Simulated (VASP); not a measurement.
# TiAs (P6_3/mmc) in VASP: relaxation of cell and atoms with PBEsol

Aim: the relaxation of cell and atoms of TiAs with PBEsol.

Everything below comes from runs of VASP 6.6.1. Logs are shortened: lines on timing, memory, paths and dates and some standing lists are left out, and cuts for length are marked.

**1. The cell of the first run**

The structure is hexagonal, space group P6_3/mmc (No. 194). Conventional cell: a = 3.650 Å, b = 3.650 Å, c = 12.300 Å, α = 90.00°, β = 90.00°, γ = 120.00°. Within 3.4 Å of Ti (site symmetry 3m) lie 6 As at 2.61 Å and 1 Ti at 3.08 Å. As (site symmetry -3m) has 6 Ti at 2.61 Å within 3.4 Å. Within 3.4 Å of As (site symmetry -6m2) lie 6 Ti at 2.61 Å.

**2. Relaxation of cell and atoms, PBEsol**

Input file INCAR:

```
PREC = Accurate ; ENCUT = 600
EDIFF = 1E-7 ; ISMEAR = -1
SIGMA = 0.1 ; LREAL = False
LASPH = True ; NELM = 80
ALGO = Normal ; ISIF = 3
LWAVE = False ; LCHARG = False
GGA = PS ; IBRION = 2
NSW = 100 ; EDIFFG = -0.02
```

Input file KPOINTS:

```
regular mesh
0
Gamma
  8 8 2
```

Input file POSCAR:

```
TiAs
1.0
    3.6500000000      0.0000000000      0.0000000000
   -1.8250000000      3.1609927200      0.0000000000
    0.0000000000      0.0000000000     12.3000000000
Ti As
4 4
Direct
    0.3333333300      0.6666666700      0.1250000000
    0.6666666700      0.3333333300      0.6250000000
    0.3333333300      0.6666666700      0.3750000000
    0.6666666700      0.3333333300      0.8750000000
    0.0000000000      0.0000000000      0.0000000000
    0.0000000000      0.0000000000      0.5000000000
    0.3333333300      0.6666666700      0.7500000000
    0.6666666700      0.3333333300      0.2500000000
```

Potentials or basis: VASP PAW PBE potentials, release 64 (Ti_sv, As).

Launch:

```console
$ cat potpaw_PBE.64/Ti_sv/POTCAR potpaw_PBE.64/As/POTCAR > POTCAR
$ mpirun -np 1 vasp_std > vasp.out
```

OUTCAR:

```text
PREC = Accurate
   ENCUT = 600
   EDIFF = 1E-7
   ISMEAR = -1
   LREAL = False
   LASPH = True
   NELM = 80
   ISIF = 3
   GGA = PS
   IBRION = 2
   NSW = 100
   EDIFFG = -0.02

 ion  position               nearest neighbor table
   1  0.333  0.667  0.125-   8 2.61   5 2.61   8 2.61   5 2.61   5 2.61   8 2.61
   2  0.667  0.333  0.625-   7 2.61   6 2.61   7 2.61   6 2.61   6 2.61   7 2.61
   3  0.333  0.667  0.375-   8 2.61   6 2.61   8 2.61   6 2.61   6 2.61   8 2.61
   4  0.667  0.333  0.875-   7 2.61   5 2.61   7 2.61   5 2.61   5 2.61   7 2.61
   5  0.000  0.000  0.000-   1 2.61   4 2.61   1 2.61   4 2.61   4 2.61   1 2.61
   6  0.000  0.000  0.500-   2 2.61   3 2.61   3 2.61   2 2.61   2 2.61   3 2.61
   7  0.333  0.667  0.750-   2 2.61   4 2.61   2 2.61   4 2.61   2 2.61   4 2.61
   8  0.667  0.333  0.250-   1 2.61   3 2.61   1 2.61   3 2.61   1 2.61   3 2.61

  LATTYP: Found a hexagonal cell.
 ALAT       =     3.6500000000
 C/A-ratio  =     3.3698630137

  Lattice vectors:

 A1 = (   3.6500000000,   0.0000000000,   0.0000000000)
 A2 = (  -1.8250000000,   3.1609927200,   0.0000000000)
 A3 = (   0.0000000000,   0.0000000000,  12.3000000000)

Analysis of symmetry for initial positions (statically):
=====================================================================
 Subroutine PRICEL returns:
 Original cell was already a primitive cell.

 Routine SETGRP: Setting up the symmetry group for a
 hexagonal supercell.

 Subroutine GETGRP returns: Found 24 space group operations
 (whereof 12 operations were pure point group operations)
 out of a pool of 24 trial point group operations.

The static configuration has the point symmetry D_3d.
 The point group associated with its full space group is D_6h.

Analysis of symmetry for dynamics (positions and initial velocities):
=====================================================================
 Subroutine PRICEL returns:
 Original cell was already a primitive cell.

 Routine SETGRP: Setting up the symmetry group for a
 hexagonal supercell.

 Subroutine GETGRP returns: Found 24 space group operations
 (whereof 12 operations were pure point group operations)
 out of a pool of 24 trial point group operations.

The dynamic configuration has the point symmetry D_3d.
 The point group associated with its full space group is D_6h.

 Subroutine INISYM returns: Found 24 space group operations
 (whereof 12 operations are pure point group operations),
 and found     1 'primitive' translations

----------------------------------------------------------------------------------------

                                     Primitive cell

  volume of cell :     141.9128

  direct lattice vectors                    reciprocal lattice vectors
     3.650000000  0.000000000  0.000000000     0.273972603  0.158178156  0.000000000
    -1.825000000  3.160992720  0.000000000     0.000000000  0.316356312  0.000000000
     0.000000000  0.000000000 12.300000000     0.000000000  0.000000000  0.081300813

  length of vectors
     3.650000000  3.649999997 12.300000000     0.316356312  0.316356312  0.081300813

  position of ions in fractional coordinates (direct lattice)
     0.333333330  0.666666670  0.125000000
     0.666666670  0.333333330  0.625000000
     0.333333330  0.666666670  0.375000000
     0.666666670  0.333333330  0.875000000
     0.000000000  0.000000000  0.000000000
     0.000000000  0.000000000  0.500000000
     0.333333330  0.666666670  0.750000000
     0.666666670  0.333333330  0.250000000

  ion indices of the primitive-cell ions
   primitive index   ion index
                 1           1
                 2           2
                 3           3
                 4           4
                 5           5
                 6           6
                 7           7
                 8           8

----------------------------------------------------------------------------------------

 KPOINTS: regular mesh

Automatic generation of k-mesh.
 Grid dimensions read from file:
 generate k-points for:    8    8    2

 Generating k-lattice:

  Cartesian coordinates                     Fractional coordinates (reciprocal lattice)
     0.034246575  0.019772270  0.000000000     0.125000000  0.000000000  0.000000000
     0.000000000  0.039544539  0.000000000     0.000000000  0.125000000  0.000000000
     0.000000000  0.000000000  0.040650407     0.000000000  0.000000000  0.500000000

  Length of vectors
     0.039544539  0.039544539  0.040650407

  Shift w.r.t. Gamma in fractional coordinates (k-lattice)
     0.000000000  0.000000000  0.000000000

 Subroutine IBZKPT returns following result:
 ===========================================

 Found     20 irreducible k-points:

 Following reciprocal coordinates:
            Coordinates               Weight
  0.000000  0.000000  0.000000      1.000000
  0.125000  0.000000  0.000000      6.000000
  0.250000  0.000000  0.000000      6.000000
  0.375000  0.000000  0.000000      6.000000
  0.500000  0.000000  0.000000      3.000000
  0.125000  0.125000  0.000000      6.000000
[... 12 lines left out ...]
  0.250000  0.250000  0.500000      6.000000
  0.375000  0.250000  0.500000      6.000000
   k-points           NKPTS =     20   k-points in BZ     NKDIM =     20   number of bands    NBANDS=     40
   number of dos      NEDOS =    301   number of ions     NIONS =      8
   total plane-waves  NPLWV =  88200
   dimension x,y,z NGX =    30 NGY =   30 NGZ =   98
   dimension x,y,z NGXF=    60 NGYF=   60 NGZF=  196
   ions per type =               4   4
   NGX,Y,Z   is equivalent  to a cutoff of  13.66, 13.66, 13.25 a.u.
   NGXF,Y,Z  is equivalent  to a cutoff of  27.33, 27.33, 26.49 a.u.
 SYSTEM =  unknown system
   PREC   = accura    normal or accurate (medium, high low for compatibility)
   ISTART =      0    job   : 0-new  1-cont  2-samecut
   ICHARG =      2    charge: 1-file 2-atom 10-const
   ISPIN  =      1    spin polarized calculation?
   LNONCOLLINEAR =      F non collinear calculations
   LSORBIT =      F    spin-orbit coupling
   LASPH  =      T    aspherical Exc in radial PAW
   ENCUT  =  600.0 eV  44.10 Ry    6.64 a.u.   7.29  7.29 24.57*2*pi/ulx,y,z
   NELM   =     80;   NELMIN=  2; NELMDL= -5     # of ELM steps
   EDIFF  = 0.1E-06   stopping-criterion for ELM
   LREAL  =      F    real-space projection
   EDIFFG = -.2E-01   stopping-criterion for IOM
   NSW    =    100    number of steps for IOM
   IBRION =      2    ionic relax: 0-MD 1-quasi-New 2-CG
   NFREE  =      1    steps in history (QN), initial steepest desc. (CG)
   ISIF   =      3    stress and relaxation
   ISYM   =      2    0-nonsym 1-usesym 2-fastsym
   POTIM  = 0.5000    time-step for ionic-motion
   TEBEG  =    0.0;   TEEND  =   0.0 temperature during run
   PSTRESS=    0.0 pullay stress
   NELECT =      68.0000    total number of electrons
   NUPDOWN=      -1.0000    fix difference up-down
   EMIN   =  10.00;   EMAX   =-10.00  energy-range for DOS
   EFERMI =   0.00;   METHOD = LEGACY
   ISMEAR =    -1;   SIGMA  =   0.10  broadening in eV -4-tet -1-fermi 0-gaus
   EFERMI_NEDOS =   21; number of points for ismear=-14 and -15
   IALGO  =     38    algorithm
   IMIX   =      4    mixing-type and parameters
     AMIX     =   0.40;   BMIX     =  1.00
     AMIX_MAG =   1.60;   BMIX_MAG =  1.00
  volume/ion in A,a.u.               =      17.74       119.71
  Fermi-wavevector in a.u.,A,eV,Ry     =   1.281063  2.420859 22.328842  1.641124
  Thomas-Fermi vector in A             =   2.413455
   LORBIT       =      0    0 simple, 1 ext, 2 COOP (PROOUT), +10 PAW based schemes
   GGA     = PS    functional components
   LHFCALC =     F    Hartree Fock is set to
   AEXX    =    0.0000 exact exchange contribution
   IVDW    =     0    specifies the selected vdW correction
   LEPSILON=     F    determine dielectric tensor
   LRPA    =     F    only Hartree local field effects (RPA)
 conjugate gradient relaxation of ions
 non-spin polarized calculation
  energy-cutoff  :      600.00
  volume of cell :      141.91
 maximum number of plane-waves:      4802
 NGX is ok and might be reduce to    30
   NGX = 15   NGY = 15   NGZ = 49

--------------------------------------- Ionic step        1  -------------------------------------------

 number of electron      67.9999999 magnetization

 Free energy of the ion-electron system (eV)
  ---------------------------------------------------
  ext. energy  EPLUGINS =         0.00000000
  ---------------------------------------------------
  free energy    TOTEN  =       -61.39158183 eV

  energy without entropy =      -61.20540706  energy(sigma->0) =      -61.29849444

------------------------ aborting loop because EDIFF is reached ----------------------------------------

  FORCE on cell =-STRESS in cart. coord.  units (eV):
  Direction    XX          YY          ZZ          XY          YZ          ZX
  --------------------------------------------------------------------------------------
  -------------------------------------------------------------------------------------
  Total       -4.7186574     -4.7186574     -5.2515195      0.0000000      0.0000000      0.0000000
  in kB      -53.2730495    -53.2730494    -59.2889962      0.0000000      0.0000000      0.0000000
  external PRESSURE =     -55.2783650 kB  Pullay stress =       0.0000000 kB
[... 107 lines left out ...]
  FREE ENERGIE OF THE ION-ELECTRON SYSTEM (eV)
  ---------------------------------------------------
  free  energy   TOTEN  =       -61.6033483100 eV

  energy  without entropy=      -61.4395800906  energy(sigma->0) =      -61.52146420

[... ionic steps 4 to 8 ...]

--------------------------------------- Ionic step        9  -------------------------------------------

 number of electron      68.0000005 magnetization

------------------------ aborting loop because EDIFF is reached ----------------------------------------

  FORCE on cell =-STRESS in cart. coord.  units (eV):
  Direction    XX          YY          ZZ          XY          YZ          ZX
  --------------------------------------------------------------------------------------
  -------------------------------------------------------------------------------------
  Total        0.0122544      0.0122544      0.0047281      0.0000000      0.0000000      0.0000000
  in kB        0.1458480      0.1458480      0.0562722      0.0000000      0.0000000      0.0000000
  external PRESSURE =       0.1159894 kB  Pullay stress =       0.0000000 kB
[... 69 lines left out ...]
  energy  without entropy=      -61.5848601833  energy(sigma->0) =      -61.65195180

--------------------------------------- Ionic step       11  -------------------------------------------

 number of electron      68.0000004 magnetization

 Free energy of the ion-electron system (eV)
  ---------------------------------------------------
  ext. energy  EPLUGINS =         0.00000000
  ---------------------------------------------------
  free energy    TOTEN  =       -61.71911415 eV

  energy without entropy =      -61.58539631  energy(sigma->0) =      -61.65225523

 E-fermi :   8.1225     XC(G=0): -11.4727

 val. band max:        8.0968275497   @ k =   0.1250   0.0000   0.0000
 cond. band min:       8.1284162089   @ k =   0.1250   0.1250   0.0000
 fundamental gap:      0.0315886592
 Fermi energy:         8.1225180922

 k-point     1 :       0.0000    0.0000    0.0000
  band No.  band energies     occupation
      1     -48.9754      2.00000
      2     -48.9680      2.00000
      3     -48.9679      2.00000
      4     -48.9605      2.00000
      5     -25.4153      2.00000
      6     -25.3546      2.00000
[... 884 lines left out ...]
  FREE ENERGIE OF THE ION-ELECTRON SYSTEM (eV)
  ---------------------------------------------------
  free  energy   TOTEN  =       -61.7191141507 eV

  energy  without entropy=      -61.5853963101  energy(sigma->0) =      -61.65225523

 reached required accuracy - stopping structural energy minimisation
```

It took 13 min on 1 thread of Oxide Virtual Turin-like, shared host; peak memory 0.33 GiB.

What came out:

```yaml
Free_energy: -61.7191 eV
Relaxed_volume: 16.83 Å³/atom
Relaxed_cell: a = 3.603 Å, b = 3.603 Å, c = 11.974 Å, α = 90.00°, β = 90.00°, γ = 120.00°
Space_group_after_relaxing_to_0.1_Å: P6_3/mmc (No. 194)
Energy_gained_by_relaxing: 40.9 meV/atom
Ionic_steps: 11
Pressure_after_relaxing: 0.0 GPa
Largest_force_after_relaxing: 0.007 eV/Å
Band_gap_on_the_k_mesh: zero (bands 34 and 35 overlap by 0.25 eV)
```

Forces in eV/Å, atoms in the order of the input:
```
Ti   0.000  0.000 -0.007
Ti   0.000  0.000 -0.007
Ti   0.000  0.000  0.007
Ti   0.000  0.000  0.007
As   0.000  0.000  0.000
As   0.000  0.000  0.000
As   0.000  0.000  0.000
As   0.000  0.000  0.000
```

Step by step:
```tsv
step	energy change (eV)	largest force (eV/Å)	pressure (GPa)	volume (Å³)
1	0.0000	0.8674	-5.53	141.91
2	-0.1717	0.7195	5.43	129.71
3	-0.2118	0.7885	1.72	133.21
4	-0.3118	0.2471	1.02	133.55
5	-0.3217	0.0155	0.85	133.69
6	-0.3244	0.0214	-0.80	135.43
7	-0.3257	0.0085	-0.22	134.80
8	-0.3272	0.0177	-0.07	134.69
9	-0.3275	0.0230	0.01	134.62
10	-0.3275	0.0231	0.02	134.61
11	-0.3275	0.0068	-0.01	134.64
```

Final structure:
```
Ti As
1.0
     3.60335    0.00000    0.00000
    -1.80167    3.12059    0.00000
     0.00000    0.00000   11.97416
Ti As
4 4
Cartesian
  0.0000 2.0804 1.4032
  1.8017 1.0402 7.3903
  0.0000 2.0804 4.5839
  1.8017 1.0402 10.5709
  0.0000 0.0000 0.0000
  0.0000 0.0000 5.9871
  0.0000 2.0804 8.9806
  1.8017 1.0402 2.9935
```

Caveat: the PAW data sets were made with another functional, which shifts forces and pressure a little.

The gap in the log of VASP goes by the Fermi energy; the results here count the filled bands.